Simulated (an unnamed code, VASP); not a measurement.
# TlBr in two plane-wave programs

Wanted: the spread between two codes on one cell, functional and k mesh. The cell is taken from a series of runs on this material, whose earlier steps may have relaxed, scaled, displaced or heated it; both programs get it as it stands.

Method: plane waves, with VASP 6.6.1 beside it; PBE, in the unnamed code.

### 1. The starting structure

Symmetry: Pm-3m, No. 221, cubic system. Conventional cell: a = 3.940 Å, b = 3.940 Å, c = 3.940 Å, α = 90.00°, β = 90.00°, γ = 90.00°. Tl has 8 Br at 3.41 Å nearest. Br has 8 Tl at 3.41 Å nearest. Farther neighbours and most contacts between anions are not listed.

### 2. VASP: single point, PBE

A single point takes one fixed geometry, so differences don't come from the geometry; what else differs is listed under the comparison.

Lines of VASP's logs that name or quote its potential files are left out.

INCAR

```
ALGO     = Normal         # electronic algorithm
EDIFF    = 1E-7           # SCF threshold, eV
ENCUT    = 520            # plane-wave cutoff, eV
GGA      = PE             # functional
ISIF     = 2              # what is computed and relaxed
ISMEAR   = 0              # smearing method
LASPH    = T              # aspherical terms in the spheres
LCHARG   = F              # write CHGCAR
LREAL    = F              # projectors in reciprocal space
LWAVE    = F              # write WAVECAR
NBANDS   = 17             # bands
NELM     = 100            # most SCF steps
PREC     = Accurate       # precision mode
SIGMA    = 0.01           # smearing width, eV
```

POSCAR

```
TlBr
1.0
    3.9397952310      0.0000000000      0.0000000000
    0.0000000000      3.9397952310      0.0000000000
    0.0000000000      0.0000000000      3.9397952310
Tl Br
1 1
Direct
    0.0000000000      0.0000000000      0.0000000000
    0.5000000000      0.5000000000      0.5000000000
```

KPOINTS

```
k-points
0
Gamma
  6 6 6
```

Potentials, in the order of the species: Tl_d and Br (PBE family, release 64).

Started as:

```console
$ mpirun -np 1 vasp_std > vasp.out
```

Numbers of over 12 decimals in the logs are rounded to 6 here.

What it wrote:

```text
[banner, memory and clock lines left out]
POSCAR found type information on POSCAR TlBr
 POSCAR found :  2 types and       2 ions
 LDA part: xc-table for (Slater+PW92), standard interpolation
 POSCAR, INCAR and KPOINTS ok, starting setup
 FFT: planning ... GRIDC
 FFT: planning ... GRID_SOFT
 FFT: planning ... GRID
 WAVECAR not read
 entering main loop
N       E                     dE             d eps       ncg     rms          rms(c)
DAV:   1     0.100600576337E+03    0.10060E+03   -0.98323E+03   720   0.102E+03
DAV:   2    -0.209570084075E+01   -0.10270E+03   -0.99323E+02   857   0.228E+02
DAV:   3    -0.573932914733E+01   -0.36436E+01   -0.36356E+01   798   0.380E+01
DAV:   4    -0.576026058207E+01   -0.20931E-01   -0.20929E-01   850   0.335E+00
DAV:   5    -0.576047798510E+01   -0.21740E-03   -0.21740E-03   838   0.325E-01    0.296E+00
DAV:   6    -0.553486570563E+01    0.22561E+00   -0.34070E-01   726   0.294E+00    0.173E+00
DAV:   7    -0.551203982138E+01    0.22826E-01   -0.11240E-01   764   0.148E+00    0.895E-01
DAV:   8    -0.551270218684E+01   -0.66237E-03   -0.14898E-02   772   0.788E-01    0.171E-01
DAV:   9    -0.551243992138E+01    0.26227E-03   -0.10576E-03   754   0.184E-01    0.679E-02
DAV:  10    -0.551254996655E+01   -0.11005E-03   -0.24120E-04   755   0.805E-02    0.184E-02
DAV:  11    -0.551255093336E+01   -0.96681E-06   -0.26265E-05   819   0.347E-02    0.707E-03
DAV:  12    -0.551255117645E+01   -0.24309E-06   -0.29637E-06   741   0.842E-03    0.230E-03
DAV:  13    -0.551255118914E+01   -0.12689E-07   -0.20808E-07   784   0.269E-03
   1 F= -.55125512E+01 E0= -.55125512E+01  d E =-.446925E-31
```

Hardware: 1 MPI rank of an x86-64 processor (model not recorded), shared host.

Parts of OUTCAR (step 2):

```text
 ion  position               nearest neighbor table
   1  0.000  0.000  0.000-   2 3.41   2 3.41   2 3.41   2 3.41   2 3.41   2 3.41   2 3.41   2 3.41

   2  0.500  0.500  0.500-   1 3.41   1 3.41   1 3.41   1 3.41   1 3.41   1 3.41   1 3.41   1 3.41

----------------------------------------------------------------------------------------

  volume of cell :      61.1534

  direct lattice vectors                    reciprocal lattice vectors
     3.939795231  0.000000000  0.000000000     0.253820298  0.000000000  0.000000000
     0.000000000  3.939795231  0.000000000     0.000000000  0.253820298  0.000000000
     0.000000000  0.000000000  3.939795231     0.000000000  0.000000000  0.253820298

 Following reciprocal coordinates:
            Coordinates               Weight
  0.000000  0.000000  0.000000      1.000000
  0.166667  0.000000  0.000000      6.000000
  0.333333  0.000000  0.000000      6.000000
  0.500000  0.000000  0.000000      3.000000
  0.166667  0.166667  0.000000     12.000000
  0.333333  0.166667  0.000000     24.000000
  0.500000  0.166667  0.000000     12.000000
  0.333333  0.333333  0.000000     12.000000
  0.500000  0.333333  0.000000     12.000000
  0.500000  0.500000  0.000000      3.000000
  0.166667  0.166667  0.166667      8.000000
  0.333333  0.166667  0.166667     24.000000
  0.500000  0.166667  0.166667     12.000000
  0.333333  0.333333  0.166667     24.000000
  0.500000  0.333333  0.166667     24.000000
  0.500000  0.500000  0.166667      6.000000
  0.333333  0.333333  0.333333      8.000000
  0.500000  0.333333  0.333333     12.000000
  0.500000  0.500000  0.333333      6.000000
  0.500000  0.500000  0.500000      1.000000
   k-points           NKPTS =     20   k-points in BZ     NKDIM =     20   number of bands    NBANDS=     17
   number of dos      NEDOS =    301   number of ions     NIONS =      2
   total plane-waves  NPLWV =  27000
   dimension x,y,z NGX =    30 NGY =   30 NGZ =   30
   dimension x,y,z NGXF=    60 NGYF=   60 NGZF=   60
   ions per type =               1   1
[...]
1     -10.8501      2.00000
      2      -7.3847      2.00000
      3      -7.3138      2.00000
      4      -7.2954      2.00000
      5      -7.2813      2.00000
      6      -7.2370      2.00000
      7      -2.0254      2.00000
      8      -0.0207      2.00000
      9       0.7978      2.00000
     10       1.8736      2.00000
     11       6.7858      0.00000
     12       7.7023      0.00000
     13       9.5681      0.00000
     14      11.1235      0.00000
     15      13.6539      0.00000
     16      13.6675      0.00000
     17      14.2977      0.00000

 k-point    10 :       0.5000    0.5000    0.0000
  band No.  band energies     occupation
      1     -10.8191      2.00000
      2      -7.3744      2.00000
      3      -7.3089      2.00000
      4      -7.3089      2.00000
      5      -7.2618      2.00000
      6      -7.2026      2.00000
      7      -1.0944      2.00000
      8      -0.4273      2.00000
      9      -0.4273      2.00000
     10       1.8946      2.00000
     11       7.6177      0.00000
     12       7.6177      0.00000
     13      10.1965      0.00000
     14      10.3938      0.00000
     15      13.1631      0.00000
     16      13.2218      0.00000
     17      13.2218      0.00000

 k-point    11 :       0.1667    0.1667    0.1667
  band No.  band energies     occupation
      1     -11.0362      2.00000
      2      -7.3939      2.00000
      3      -7.3939      2.00000
      4      -7.2918      2.00000
      5      -7.2918      2.00000
      6      -7.2777      2.00000
      7      -2.3446      2.00000
      8       0.9381      2.00000
      9       0.9381      2.00000
     10       2.4083      2.00000
     11       7.5465      0.00000
     12       8.2604      0.00000
     13       8.2604      0.00000
     14      11.7379      0.00000
     15      11.7379      0.00000
     16      15.2608      0.00000
     17      15.2609      0.00000

 k-point    12 :       0.3333    0.1667    0.1667
  band No.  band energies     occupation
      1     -10.9314      2.00000
      2      -7.3884      2.00000
      3      -7.3297      2.00000
      4      -7.3203      2.00000
      5      -7.2927      2.00000
      6      -7.2789      2.00000
      7      -2.4249      2.00000
      8       0.6550      2.00000
      9       1.2687      2.00000
     10       2.2617      2.00000
     11       6.3944      0.00000
     12       7.4760      0.00000
     13       8.8141      0.00000
     14      11.5803      0.00000
     15      13.2490      0.00000
     16      14.4713      0.00000
     17      15.2274      0.00000

------------------------ aborting loop because EDIFF is reached ----------------------------------------

  FORCE on cell =-STRESS in cart. coord.  units (eV):
  Direction    XX          YY          ZZ          XY          YZ          ZX
  --------------------------------------------------------------------------------------
  augment    93.54698    93.54698    93.54698     0.00000     0.00000     0.00000
  -------------------------------------------------------------------------------------
  Total        0.7820328      0.7820328      0.7820328      0.0000000      0.0000000     -0.0000000
  in kB       20.4887093     20.4887093     20.4887093      0.0000000      0.0000000     -0.0000000
  external PRESSURE =      20.4887093 kB  Pullay stress =       0.0000000 kB

 VOLUME and BASIS-vectors are now :
 -----------------------------------------------------------------------------
  energy-cutoff  :      520.00
  volume of cell :       61.15
      direct lattice vectors                 reciprocal lattice vectors
     3.939795231  0.000000000  0.000000000     0.253820298  0.000000000  0.000000000
     0.000000000  3.939795231  0.000000000     0.000000000  0.253820298  0.000000000
     0.000000000  0.000000000  3.939795231     0.000000000  0.000000000  0.253820298

 POSITION                                       TOTAL-FORCE (eV/Angst)
 -----------------------------------------------------------------------------------
      0.00000      0.00000      0.00000         0.000000      0.000000      0.000000
      1.96990      1.96990      1.96990         0.000000      0.000000      0.000000
 -----------------------------------------------------------------------------------
    total drift:                                0.000000     -0.000000     -0.000000

  FREE ENERGIE OF THE ION-ELECTRON SYSTEM (eV)
  ---------------------------------------------------
  free  energy   TOTEN  =        -5.5125511891 eV

  energy  without entropy=       -5.5125511891  energy(sigma->0) =       -5.51255119

[... 8 further parts left out ...]
```

The run ends at a pressure of 2.05 GPa.

### 3. The unnamed code: single point, PBE

The unnamed code runs on its default PAW (the set named soft_2) files.

The same cell, functional and mesh now go to the unnamed code, which takes its cutoff from its data sets.

input.yaml

```yaml
crystal:
  lattice:
    - [3.939795231, 0.0, 0.0]
    - [0.0, 3.939795231, 0.0]
    - [0.0, 0.0, 3.939795231]
  atoms:
    - { symbol: Tl, position: [0.0, 0.0, 0.0] }
    - { symbol: Br, position: [0.5, 0.5, 0.5] }
kpoints:
  mp_grid: { grid: [6, 6, 6] }
scf:
  occupations: { method: fixed }
hamiltonian:
  xc: pbe
  pseudopotentials: { kind: paw }
output:
  optics:
    e_range: [0, 20]
    de: 0.05
    sigma: 0.15
    nscf_kmesh: { grid: [8, 8, 8] }
    bands: { spectra_wanted_up_to: 20 }
```

Started as:

```console
$ dft run input.yaml --threads 4 --pin off --max-ram 8192MiB --backend cpu --events-out ev --progress --plain --runs-dir out
```

What it wrote:

```text
Engine: dft, aarch64-unknown-linux-gnu
Pseudopotentials: kind: paw
Pseudopotential: Tl, paw, valence charge 13, recommended cutoff 420 eV (normal), Tl.paw
Pseudopotential: Br, paw, valence charge 7, recommended cutoff 420 eV (normal), Br.paw
Functional definition: PBE
  parameter kappa = 0.804
  parameter beta = 0.066725
  exchange = pbe_x(kappa = kappa, mu = beta*pi^2/3)
  correlation = pbe_c(beta = beta)
Crystal: 2 atoms, lattice volume = 61.153 Å³
Basis set: ecut = 420 eV, 1213 PW (Γ)
Bands: 14, of which v1, the nominal top of the filled ones, is band 10 counted from 1 (9 counted from 0)
Symmetry: 48 space group operations
Space group: Pm-3m (ITA 221), of the structure as read, at distance tolerance 3.9e-5 Å
k-points: 20 of 216
Non-local potential: Tl, projectors of the file, l = 0: 2, l = 1: 2, l = 2: 2, l = 3: 1
Non-local potential: Br, projectors of the file, l = 0: 2, l = 1: 2, l = 2: 2
PAW form: soft (Blöchl's): semilocal exchange-correlation on the pseudo side does not see the compensation charge
PAW one-centre angular grid: Tl, 590 points (default); XC on 64 Gauss nodes
PAW one-centre angular grid: Br, 110 points (default); XC on 64 Gauss nodes
Initial density: superposition of atomic densities (neutral atoms: chi_scale 0, normalization atom), corrected by the library's trained network
Initial wavefunctions: pseudopotential atomic-orbital guess
Functional: x = pbe(κ = 0.804, μ = 0.219515), c = pbe(β = 0.066725)
SCF iter   1: F=—  HF=-14228.975049 eV  |F-HF|=—  |Δ(HF+E_count)|=         —  Δρ=3.05e-4  dr2=5.24e-5  ethr=1.77e-3  ⟨swp⟩=5.0  Hψ=1306  notcnv=0  defer=32
preconditioner: auto → Resta (q_TF=auto, 2.265 Å⁻¹)  ε∞=3.6  [insulator: Δε(μ)=1.765 eV  Ē_g=13.117 eV  n_scr=18 (ndim 8)  ℏωp=21.2 eV  f_vac=0.000  ε∞_Penn≈3.6]
SCF iter   2: F=—  HF=-14228.973951 eV  |F-HF|=—  |Δ(HF+E_count)|=   1.10e-3  Δρ=3.16e-4  dr2=1.08e-4  ethr=2.62e-7  ⟨swp⟩=3.4  Hψ=889  notcnv=0  defer=35
SCF iter   3: F=—  HF=-14228.973948 eV  |F-HF|=—  |Δ(HF+E_count)|=   3.49e-6  Δρ=1.65e-4  dr2=2.37e-5  ethr=2.62e-7  ⟨swp⟩=2.0  Hψ=351  notcnv=0  defer=34
SCF iter   4: F=—  HF=-14228.973958 eV  |F-HF|=—  |Δ(HF+E_count)|=   1.04e-5  Δρ=3.64e-5  dr2=5.01e-7  ethr=1.18e-7  ⟨swp⟩=2.0  Hψ=480  notcnv=0  defer=15
SCF iter   5: F=—  HF=-14228.973961 eV  |F-HF|=—  |Δ(HF+E_count)|=   3.18e-6  Δρ=1.05e-5  dr2=8.37e-8  ethr=2.51e-9  ⟨swp⟩=2.0  Hψ=480  notcnv=0  defer=4
SCF iter   6: F=—  HF=-14228.973961 eV  |F-HF|=—  |Δ(HF+E_count)|=   1.26e-8  Δρ=2.33e-6  dr2=3.88e-9  ethr=4.19e-10  ⟨swp⟩=2.1  Hψ=361  notcnv=0  defer=4
SCF iter   7: F=—  HF=-14228.973961 eV  |F-HF|=—  |Δ(HF+E_count)|=  4.57e-10  Δρ=9.28e-7  dr2=7.97e-10  ethr=1.94e-11  ⟨swp⟩=2.8  Hψ=474  notcnv=0  defer=4
SCF iter   8: F=—  HF=-14228.973961 eV  |F-HF|=—  |Δ(HF+E_count)|=  1.62e-10  Δρ=3.93e-7  dr2=1.48e-10  ethr=3.99e-12  ⟨swp⟩=1.9  Hψ=460  notcnv=0  defer=4
SCF iter   9: F=—  HF=-14228.973961 eV  |F-HF|=—  |Δ(HF+E_count)|=  2.18e-11  Δρ=1.86e-7  dr2=3.36e-11  ethr=1.00e-12  ⟨swp⟩=1.0  Hψ=280  notcnv=0  defer=4
SCF iter  10: F=-14228.973961 eV  HF=-14228.973961 eV  |F-HF|=7.28e-12  |Δ(HF+E_count)|=  1.82e-11  Δρ=5.74e-9  dr2=2.11e-14  ethr=1.00e-12  ⟨swp⟩=5.4  Hψ=1066  notcnv=0
SCF 1 converged in 10 iterations: F = -14228.973961 eV  dr2 = 2.11e-14
  greatest PAW one-centre occupation: 0.967 electrons in one spin orbital (limit 2), on the Tl atom at site 0 (counted from 0), in its partial waves of l = 2
NSCF: frozen V_eff on 35 k-points
output.optics: what the bands over the 39 summed would add to eps1, eps2 and the energy-loss function is held between a lower and an upper bound (7 Lanczos steps). eps1, eps2 and their loss function (loss_summed_bands) are given on every row as the summed bands alone make them. Along an axis, on a row where the two bounds hold the loss function to about 1 % of the greater of itself and 0.5 % of |1/eps|, its cell (loss_completed) is given, with the completed eps1 and eps2 that it is formed of (a cell that is left empty reads nan in the table and null in the record). The two bounds hold it so along every axis on all 401 rows up to 20.000 eV. [rest of the remark cut]
SCF converged after 10 iterations
Free energy (F): -14228.973961 eV
Harris-Foulkes:  -14228.973961 eV  (|F-HF|=7.28e-12)
Internal energy: -14228.973961 eV  (E = F + TS)
E sigma→0 (E₀):  -14228.973961 eV
Fermi energy:    5.580297 eV
--- Per-component energies (eV) ---
  E_band       = -35.036873
  E_kinetic    = 465.193609
  E_local      = -1200.190035  (includes V_loc(G=0)·N_el)
  E_nonlocal   = 388.181784
  E_hartree    = 419.297655
  E_xc         = -495.855707
  E_vxc        = -246.121791  (∫ρ·V_xc dr)
  E_paw        = -12408.537957  (= ΣΔE_a)
  E_vpaw       = -280.695785  (= ΣTr[D̂ρ^β])
  E_aug_tail   = 0.000035  (compensation charges beyond the density's cutoff)
  E_ewald      = -1397.063346
  E_smearing   = -0.000000  (= −TS)
  E_closure    = -0.000000  (closes the sum)
  Σ components = -14228.973961   (vs F -14228.973961, Δ=0.00e0)
--- Band table (eV; the first three rows and the last of 20) ---
  k-point 0: bands = [... 6 lower, 0.8548, 4.1310, 4.1310, 4.1310, 12.4949, 12.4949, 12.9059, 12.9059]
  k-point 1: bands = [... 6 lower, 0.5887, 4.2533, 4.2533, 4.3172, 10.8102, 12.4996, 12.4996, 12.6639]
  k-point 2: bands = [... 6 lower, 0.0862, 4.5192, 4.5192, 4.9273, 8.6013, 11.7110, 11.7110, 13.1147]
  k-point 19: bands = [... 6 lower, 2.8375, 3.4970, 3.4970, 3.4970, 7.5866, 7.5866, 7.5866, 18.5613]
```

Run time: 5.8 s. Hardware: 4 threads of Arm Neoverse V1, shared host; peak memory 0.56 GiB.

### 4. Comparison

Known differences besides the potentials themselves: fixed occupations in the unnamed code, narrow Gaussian smearing in VASP; the cutoff is 420 eV in the unnamed code and 520 eV in VASP. Total energies have different zeros and are not compared.

Both answers:

```
              quantity  unnamed  VASP  difference
gap on the k mesh (eV)   1.771  1.777      -0.007
```

A gap on the mesh is an upper bound, since the band edges may lie between its points; neither run holds spin-orbit coupling, which can move the band edges of a compound of Tl.

### 5. What came out

| Quantity | Value |
| --- | --- |
| difference in gap on the k mesh (single point, PBE) | -0.0068 eV |

What this shows: The difference in gap on the k mesh is -0.0068 eV (single point, PBE), within the 0.08 eV picked in this series as the mark of a large difference. Such differences can come from data sets, numerical settings and the points named under the comparisons, not from the functional's error against experiment.

[Lines on the potential files, build, host, timing and source positions are cut from VASP's logs without a mark.]

[Logs are printed without paths, hosts, clocks, repeated set-up lines and the standing remarks that a program may print on its own settings, such as how far it seeks lower states.]

[Hosts, paths, dates, database ids (printed as entryN), source tags and the programs' standing remarks are cut or masked in the printed files.]

[VASP runs that did not converge can be left out without a line of their own.]
